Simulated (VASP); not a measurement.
Input of a VASP 6.6.1 run:

The input INCAR:

```
SYSTEM = In2Au
PREC = Accurate ; ENCUT = 520
EDIFF = 1E-6 ; ISMEAR = 0
SIGMA = 0.025 ; LREAL = .False.
LASPH = .True. ; NELM = 100
ALGO = Fast ; ISIF = 2
LWAVE = .False. ; LCHARG = .False.
GGA = PE ; NBANDS = 26
```

File KPOINTS:

```
regular mesh
0
Gamma
  7 7 7
  0 0 0
```

File POSCAR:

```
In2Au
1.0
    0.0000000000      3.2510000000      3.2510000000
    3.2510000000      0.0000000000      3.2510000000
    3.2510000000      3.2510000000      0.0000000000
Au In
1 2
Direct
    0.0000000000      0.0000000000      0.0000000000
    0.7500000000      0.7500000000      0.7500000000
    0.2500000000      0.2500000000      0.2500000000
```

Potentials or basis: VASP PAW PBE potentials, release 64 (Au, In_d).

The run is started by

```bash
$ cat potpaw_PBE.64/Au/POTCAR potpaw_PBE.64/In_d/POTCAR > POTCAR
$ mpirun -np 1 vasp_std > vasp.out
```

(1) Predict the pressure.

(2) What does it give for the band gap on the k mesh?

Results:

(1) 5.6 GPa.

(2) none (metal or under the smearing width).

Timing: the PBE single point behind this (3 atoms in its input) needed 34 s on one MPI rank of Intel Xeon 6975P-C (Granite Rapids). The host was shared, so the time is rough.
